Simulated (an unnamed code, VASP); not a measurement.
# Cross-check of AlRu between VASP and the unnamed code, part 2 of 2

Aim: how closely do two programs agree when they are given the same cell, functional and k mesh? The cell is taken from a series of runs on this material, whose earlier steps may have relaxed, scaled, displaced or heated it; both programs get it as it stands.

VASP 6.6.1 and the unnamed code.

So far: The structure; the unnamed code: zone-centre phonons, LDA.

## (3) VASP: zone-centre phonons, LDA

Level of this step: LDA; plane waves and PAW (Al, Ru_pv) (VASP).

The same cell, functional (in two slightly different forms), mesh and smearing now go to VASP, with its own data sets.

Lines of VASP's logs that name or quote its potential files are left out.

The input, INCAR:

```
SYSTEM = AlRu
PREC = Accurate
ENCUT = 500
EDIFF = 1E-08
NELM = 120
ISMEAR = 1
SIGMA = 0.2
LREAL = .FALSE.
ALGO = Normal
GGA = CA
NBANDS = 14
LASPH = .TRUE.
LORBIT = 11
LWAVE = .FALSE.
LCHARG = .FALSE.
ISIF = 2
IBRION = 8
GGA_COMPAT = .FALSE.
KPAR = 2
```

The input, POSCAR:

```
AlRu
1.0
    2.8650292111      0.0000000000      0.0000000000
    0.0000000000      2.8650292111      0.0000000000
    0.0000000000      0.0000000000      3.0476375654
Al Ru
1 1
Direct
    0.0000000000      0.0000000000      0.0000000000
    0.5000000000      0.5000000000      0.5000000000
```

The input, KPOINTS:

```
Automatic mesh
0
Gamma
16 16 16
0 0 0
```

PAW data sets: Al and Ru_pv (LDA family, release 64).

Started as:

```
$ mpirun -np 2 vasp_std
```

Numbers of over 12 decimals in the logs are rounded to 6 here.

What it wrote:

```text
[banner, memory and clock lines left out]
running    2 mpi-ranks, on    1 nodes
 distrk:  each k-point on    1 cores,    2 groups
 distr:  one band on    1 cores,    1 groups

 POSCAR found type information on POSCAR AlRu
 POSCAR found :  2 types and       2 ions
 LDA part: xc-table for (Slater(with rela. corr.)+CA(PZ))
 , standard interpolation
 POSCAR, INCAR and KPOINTS ok, starting setup
 FFT: planning ... GRIDC
 FFT: planning ... GRID_SOFT
 FFT: planning ... GRID
 WAVECAR not read
 entering main loop
       N       E                     dE             d eps       ncg     rms          rms(c)
DAV:   1     0.112059594850E+03    0.11206E+03   -0.93083E+03 11786   0.111E+03
DAV:   2    -0.149427992537E+02   -0.12700E+03   -0.12135E+03 12678   0.319E+02
DAV:   3    -0.168094308430E+02   -0.18666E+01   -0.18568E+01 13764   0.409E+01
DAV:   4    -0.168235799172E+02   -0.14149E-01   -0.14146E-01 14638   0.360E+00
DAV:   5    -0.168238150458E+02   -0.23513E-03   -0.23505E-03 14298   0.386E-01    0.143E+01
DAV:   6    -0.162073210306E+02    0.61649E+00   -0.24832E+00 12126   0.184E+01    0.265E+00
DAV:   7    -0.161419564535E+02    0.65365E-01   -0.18840E-01 12126   0.514E+00    0.251E+00
DAV:   8    -0.161221021704E+02    0.19854E-01   -0.20443E-02 14292   0.109E+00    0.216E-01
DAV:   9    -0.161219584982E+02    0.14367E-03   -0.66423E-04 14230   0.147E-01    0.134E-01
DAV:  10    -0.161219425053E+02    0.15993E-04   -0.42527E-05 13678   0.749E-02    0.138E-02
DAV:  11    -0.161219411917E+02    0.13136E-05   -0.59630E-06 14310   0.281E-02    0.835E-03
DAV:  12    -0.161219411000E+02    0.91671E-07   -0.17359E-07 14296   0.441E-03    0.199E-03
DAV:  13    -0.161219410914E+02    0.85961E-08   -0.10388E-08 11180   0.106E-03
   1 F= -.16121941E+02 E0= -.16121586E+02  d E =-.106570E-02
 Linear response reoptimize wavefunctions to high precision
DAV:   1    -0.161219410915E+02   -0.72532E-10   -0.70003E-10 10480   0.275E-04
 Linear response DOF=           4
 Linear response progress:
  Degree of freedom:   1/  4
       N       E                     dE             d eps       ncg     rms          rms(c)
RMM:   1    -0.633036181158E-02   -0.63304E-02    0.31936E-03 37311   0.112E+00
RMM:   2    -0.589068404878E-02    0.43968E-03   -0.36273E-04 30334   0.143E-01    0.610E-02
RMM:   3    -0.583794169419E-02    0.52742E-04   -0.15173E-04 30159   0.772E-02    0.293E-02
RMM:   4    -0.590274411161E-02   -0.64802E-04   -0.82926E-05 32193   0.533E-02    0.683E-03
RMM:   5    -0.590698044046E-02   -0.42363E-05   -0.22351E-06 30936   0.143E-02    0.175E-03
RMM:   6    -0.591019853429E-02   -0.32181E-05   -0.19253E-07 35295   0.377E-03    0.665E-04
RMM:   7    -0.590893088108E-02    0.12677E-05   -0.21266E-08 32906   0.111E-03    0.923E-05
RMM:   8    -0.590907388451E-02   -0.14300E-06   -0.27205E-09 34506   0.289E-04    0.644E-05
RMM:   9    -0.590914147643E-02   -0.67592E-07   -0.78105E-10 36835   0.846E-05    0.157E-05
RMM:  10    -0.590913982471E-02    0.16517E-08   -0.52019E-10 35921   0.280E-05    0.292E-06
 first order change of Fermi-energy   0.14131E-03
 force on displaced ion       1 direction 1 :  -9.017   0.000   0.000
 Linear response progress:
  Degree of freedom:   2/  4
       N       E                     dE             d eps       ncg     rms          rms(c)
RMM:   1    -0.753414532319E-02   -0.75341E-02    0.10429E-02 20504   0.133E+00
RMM:   2    -0.711186809655E-02    0.42228E-03   -0.50334E-04 17158   0.167E-01    0.725E-02
RMM:   3    -0.699307053830E-02    0.11880E-03   -0.30195E-04 16672   0.103E-01    0.320E-02
RMM:   4    -0.706480579180E-02   -0.71735E-04   -0.13045E-04 17814   0.640E-02    0.809E-03
RMM:   5    -0.706733369677E-02   -0.25279E-05   -0.40238E-06 16923   0.186E-02    0.240E-03
RMM:   6    -0.707374916025E-02   -0.64155E-05   -0.56700E-07 18875   0.575E-03    0.895E-04
RMM:   7    -0.707137445842E-02    0.23747E-05   -0.62542E-08 18376   0.182E-03    0.116E-04
RMM:   8    -0.707144949468E-02   -0.75036E-07   -0.49396E-09 19033   0.400E-04    0.903E-05
RMM:   9    -0.707151488020E-02   -0.65386E-07    0.80981E-10 19760   0.972E-05    0.132E-05
RMM:  10    -0.707153842279E-02   -0.23543E-07    0.47006E-10 19536   0.432E-05    0.604E-06
RMM:  11    -0.707153856319E-02   -0.14040E-09   -0.40392E-12 20995   0.191E-05    0.374E-06
 first order change of Fermi-energy  -0.16105E-03
 force on displaced ion       1 direction 3 :   0.000   0.000  -9.970
 Linear response progress:
  Degree of freedom:   3/  4
       N       E                     dE             d eps       ncg     rms          rms(c)
RMM:   1    -0.526455459927E+00   -0.52646E+00    0.40824E+00 21381   0.639E+01
RMM:   2    -0.635247731383E+00   -0.10879E+00   -0.11655E-01 30329   0.304E+00    0.153E-01
RMM:   3    -0.635332581887E+00   -0.84851E-04   -0.21565E-03 35101   0.363E-01    0.858E-02
RMM:   4    -0.634820679023E+00    0.51190E-03   -0.20876E-04 35400   0.135E-01    0.209E-02
RMM:   5    -0.634749996372E+00    0.70683E-04   -0.15173E-05 37444   0.332E-02    0.920E-03
RMM:   6    -0.634707045826E+00    0.42951E-04   -0.14836E-06 38360   0.955E-03    0.899E-04
RMM:   7    -0.634708628973E+00   -0.15831E-05   -0.30011E-07 38747   0.229E-03    0.326E-04
RMM:   8    -0.634709880791E+00   -0.12518E-05   -0.13843E-07 39629   0.847E-04    0.114E-04
RMM:   9    -0.634710567627E+00   -0.68684E-06   -0.92950E-08 41559   0.359E-04    0.641E-05
RMM:  10    -0.634711766874E+00   -0.11992E-05   -0.47362E-08 40133   0.232E-04    0.574E-06
RMM:  11    -0.634711627696E+00    0.13918E-06   -0.22911E-08 44247   0.132E-04    0.399E-06
RMM:  12    -0.634711578282E+00    0.49413E-07   -0.14867E-08 44172   0.978E-05    0.674E-07
RMM:  13    -0.634711568940E+00    0.93423E-08   -0.10628E-08 45750   0.787E-05    0.623E-07
 first order change of Fermi-energy   0.75265E-03
 force on displaced ion       2 direction 1 :  -9.026   0.000   0.000
 Linear response progress:
  Degree of freedom:   4/  4
       N       E                     dE             d eps       ncg     rms          rms(c)
RMM:   1    -0.538424014712E+00   -0.53842E+00    0.42882E+00 11964   0.641E+01
RMM:   2    -0.648406576168E+00   -0.10998E+00   -0.11888E-01 16837   0.305E+00    0.168E-01
RMM:   3    -0.648688230496E+00   -0.28165E-03   -0.21411E-03 19329   0.358E-01    0.943E-02
RMM:   4    -0.648372350526E+00    0.31588E-03   -0.23152E-04 19293   0.138E-01    0.208E-02
RMM:   5    -0.648281622599E+00    0.90728E-04   -0.17459E-05 20887   0.345E-02    0.115E-02
RMM:   6    -0.648195361564E+00    0.86261E-04   -0.18244E-06 20575   0.105E-02    0.592E-04
RMM:   7    -0.648199407991E+00   -0.40464E-05   -0.39654E-07 22068   0.246E-03    0.333E-04
RMM:   8    -0.648205063969E+00   -0.56560E-05   -0.15048E-07 21659   0.834E-04    0.127E-04
RMM:   9    -0.648207426621E+00   -0.23627E-05   -0.11479E-07 21913   0.442E-04    0.207E-05
RMM:  10    -0.648207481274E+00   -0.54653E-07   -0.53848E-08 24468   0.229E-04    0.838E-06
RMM:  11    -0.648207304308E+00    0.17697E-06   -0.37746E-08 24115   0.140E-04    0.204E-06
RMM:  12    -0.648207277050E+00    0.27258E-07   -0.22456E-08 26007   0.102E-04    0.114E-06
RMM:  13    -0.648207273502E+00    0.35483E-08   -0.15149E-08 24835   0.830E-05    0.675E-07
 first order change of Fermi-energy   0.20025E-02
 force on displaced ion       2 direction 3 :   0.000  -0.000  -9.988
 Linear response finished
```

From OUTCAR (step 3):

```text
ion  position               nearest neighbor table
   1  0.000  0.000  0.000-   2 2.53   2 2.53   2 2.53   2 2.53   2 2.53   2 2.53   2 2.53   2 2.53

  LATTYP: Found a simple tetragonal cell.
 ALAT       =     2.8650292111
 C/A-ratio  =     1.0637369956

 Subroutine GETGRP returns: Found 16 space group operations
 (whereof 16 operations were pure point group operations)

The static configuration has the point symmetry D_4h.

 Found    405 irreducible k-points:

   k-points           NKPTS =    405   k-points in BZ     NKDIM =    405   number of bands    NBANDS=     14

   dimension x,y,z NGX =    24 NGY =   24 NGZ =   24
   dimension x,y,z NGXF=    48 NGYF=   48 NGZF=   48

   ENCUT  =  500.0 eV  36.75 Ry    6.06 a.u.   5.22  5.22  5.56*2*pi/ulx,y,z

   NELECT =      17.0000    total number of electrons

 k-points in reciprocal lattice and weights: Automatic mesh
   0.00000000  0.00000000  0.00000000       0.000
   0.06250000  0.00000000  0.00000000       0.001
   0.12500000  0.00000000  0.00000000       0.001
   0.18750000  0.00000000  0.00000000       0.001
   0.25000000  0.00000000  0.00000000       0.001
   0.31250000  0.00000000  0.00000000       0.001
   0.37500000  0.00000000  0.00000000       0.001
   0.43750000  0.00000000  0.00000000       0.001
   0.50000000  0.00000000  0.00000000       0.000
[...]
0.50000000  0.43750000  0.50000000       0.001
   0.50000000  0.50000000  0.50000000       0.000

 average (electrostatic) potential at core
       1 -65.7170       2 -67.4495

  Total        1.9358162      1.9358162      0.1072264      0.0000000      0.0000000      0.0000000
  in kB      123.9804709    123.9804709      6.8673793      0.0000000      0.0000000      0.0000000
  external PRESSURE =      84.9427737 kB  Pullay stress =       0.0000000 kB

  energy-cutoff  :      500.00
  volume of cell :       25.02
      direct lattice vectors                 reciprocal lattice vectors
     2.865029211  0.000000000  0.000000000     0.349036581  0.000000000  0.000000000
     0.000000000  2.865029211  0.000000000     0.000000000  0.349036581  0.000000000
     0.000000000  0.000000000  3.047637565     0.000000000  0.000000000  0.328123006

 POSITION                                       TOTAL-FORCE (eV/Angst)
 -----------------------------------------------------------------------------------
      0.00000      0.00000      0.00000         0.000000      0.000000      0.000000
      1.43251      1.43251      1.52382         0.000000      0.000000      0.000000
 -----------------------------------------------------------------------------------
    total drift:                                0.000000     -0.000000     -0.000000

 Eigenvectors and eigenvalues of the dynamical matrix
 ----------------------------------------------------

   1 f  =   10.698801 THz    67.222552 2PiTHz  356.873603 cm-1    44.246668 meV
             X         Y         Z           dx          dy          dz
      0.000000  0.000000  0.000000     0.000000   -0.000000   -0.888258
      1.432515  1.432515  1.523819    -0.000000    0.000000    0.459344

   2 f  =   10.173724 THz    63.923395 2PiTHz  339.358911 cm-1    42.075124 meV
             X         Y         Z           dx          dy          dz
      0.000000  0.000000  0.000000     0.888324    0.000000    0.000000
      1.432515  1.432515  1.523819    -0.459217   -0.000000    0.000000

   3 f  =   10.173724 THz    63.923395 2PiTHz  339.358911 cm-1    42.075124 meV
             X         Y         Z           dx          dy          dz
      0.000000  0.000000  0.000000     0.000000    0.888324   -0.000000
      1.432515  1.432515  1.523819     0.000000   -0.459217    0.000000

   4 f/i=    0.002179 THz     0.013694 2PiTHz    0.072698 cm-1     0.009013 meV
             X         Y         Z           dx          dy          dz
      0.000000  0.000000  0.000000    -0.000000   -0.459217    0.000000
      1.432515  1.432515  1.523819    -0.000000   -0.888324    0.000000

   5 f/i=    0.002179 THz     0.013694 2PiTHz    0.072698 cm-1     0.009013 meV
             X         Y         Z           dx          dy          dz
      0.000000  0.000000  0.000000    -0.459217    0.000000   -0.000000
      1.432515  1.432515  1.523819    -0.888324    0.000000    0.000000

   6 f/i=    0.003828 THz     0.024049 2PiTHz    0.127672 cm-1     0.015829 meV
             X         Y         Z           dx          dy          dz
      0.000000  0.000000  0.000000     0.000000   -0.000000   -0.459344
      1.432515  1.432515  1.523819    -0.000000    0.000000   -0.888258

 ELASTIC MODULI CONTR FROM IONIC RELAXATION (kBar)
 Direction    XX          YY          ZZ          XY          YZ          ZX
 --------------------------------------------------------------------------------
 XX           0.0000      0.0000      0.0000      0.0000      0.0000      0.0000
 YY           0.0000      0.0000      0.0000      0.0000      0.0000      0.0000
 ZZ           0.0000      0.0000      0.0000      0.0000      0.0000      0.0000
 XY           0.0000      0.0000      0.0000      0.0000      0.0000      0.0000
 YZ           0.0000      0.0000      0.0000      0.0000      0.0000      0.0000
 ZX           0.0000      0.0000      0.0000      0.0000      0.0000      0.0000
 --------------------------------------------------------------------------------
```

This run has no spin polarisation. Its electron count is odd, so without a moment it is a metal by construction.

## (4) Comparison

Known differences besides the potentials themselves: the two LDA forms differ slightly; the data sets hold 19 valence electrons in the unnamed code (on its PAW soft_1 files) and 17 in VASP; the cutoff is 420 eV in the unnamed code and 500 eV in VASP; VASP's log shows a relativistic correction to its local exchange, the unnamed code's none. Total energies have different zeros and are not compared.

The two programs side by side:

```
                  quantity  unnamed  VASP  difference
optical mode 1 to 2 (cm⁻¹)   336.6  339.4     -0.82 %
     optical mode 3 (cm⁻¹)   353.6  356.9     -0.91 %
```

Modes are paired by rising frequency, not by their patterns, so a pair may set unlike modes beside each other; they are those without the splitting of longitudinal modes.

## (5) Outcome

- r.m.s. difference of the optical zone-centre modes, each program's sorted by frequency (zone-centre phonons, LDA): 2.9 cm⁻¹
- difference in optical mode 3 (zone-centre phonons, LDA): -0.9 %

**Reading.** The r.m.s. difference of the optical zone-centre modes, each program's sorted by frequency is 2.9 cm⁻¹ (zone-centre phonons, LDA). The data sets hold unlike numbers of valence electrons (19 in the unnamed code and 17 in VASP), so part of the differences may come from the potentials. Among the rows given in per cent, the largest difference of the zone-centre phonons, LDA pair is in optical mode 3, -0.9 %. Such differences can come from data sets, numerical settings and the points named under the comparisons, not from the functional's error against experiment.

[Lines on the potential files, build, host, timing and source positions are cut from VASP's logs without a mark.]

[Logs are printed without paths, hosts, clocks, repeated set-up lines and the standing remarks that a program may print on its own settings, such as how far it seeks lower states.]

[Hosts, paths, dates, database ids (printed as entryN), source tags and the programs' standing remarks are cut or masked in the printed files.]

[VASP runs that did not converge can be left out without a line of their own.]
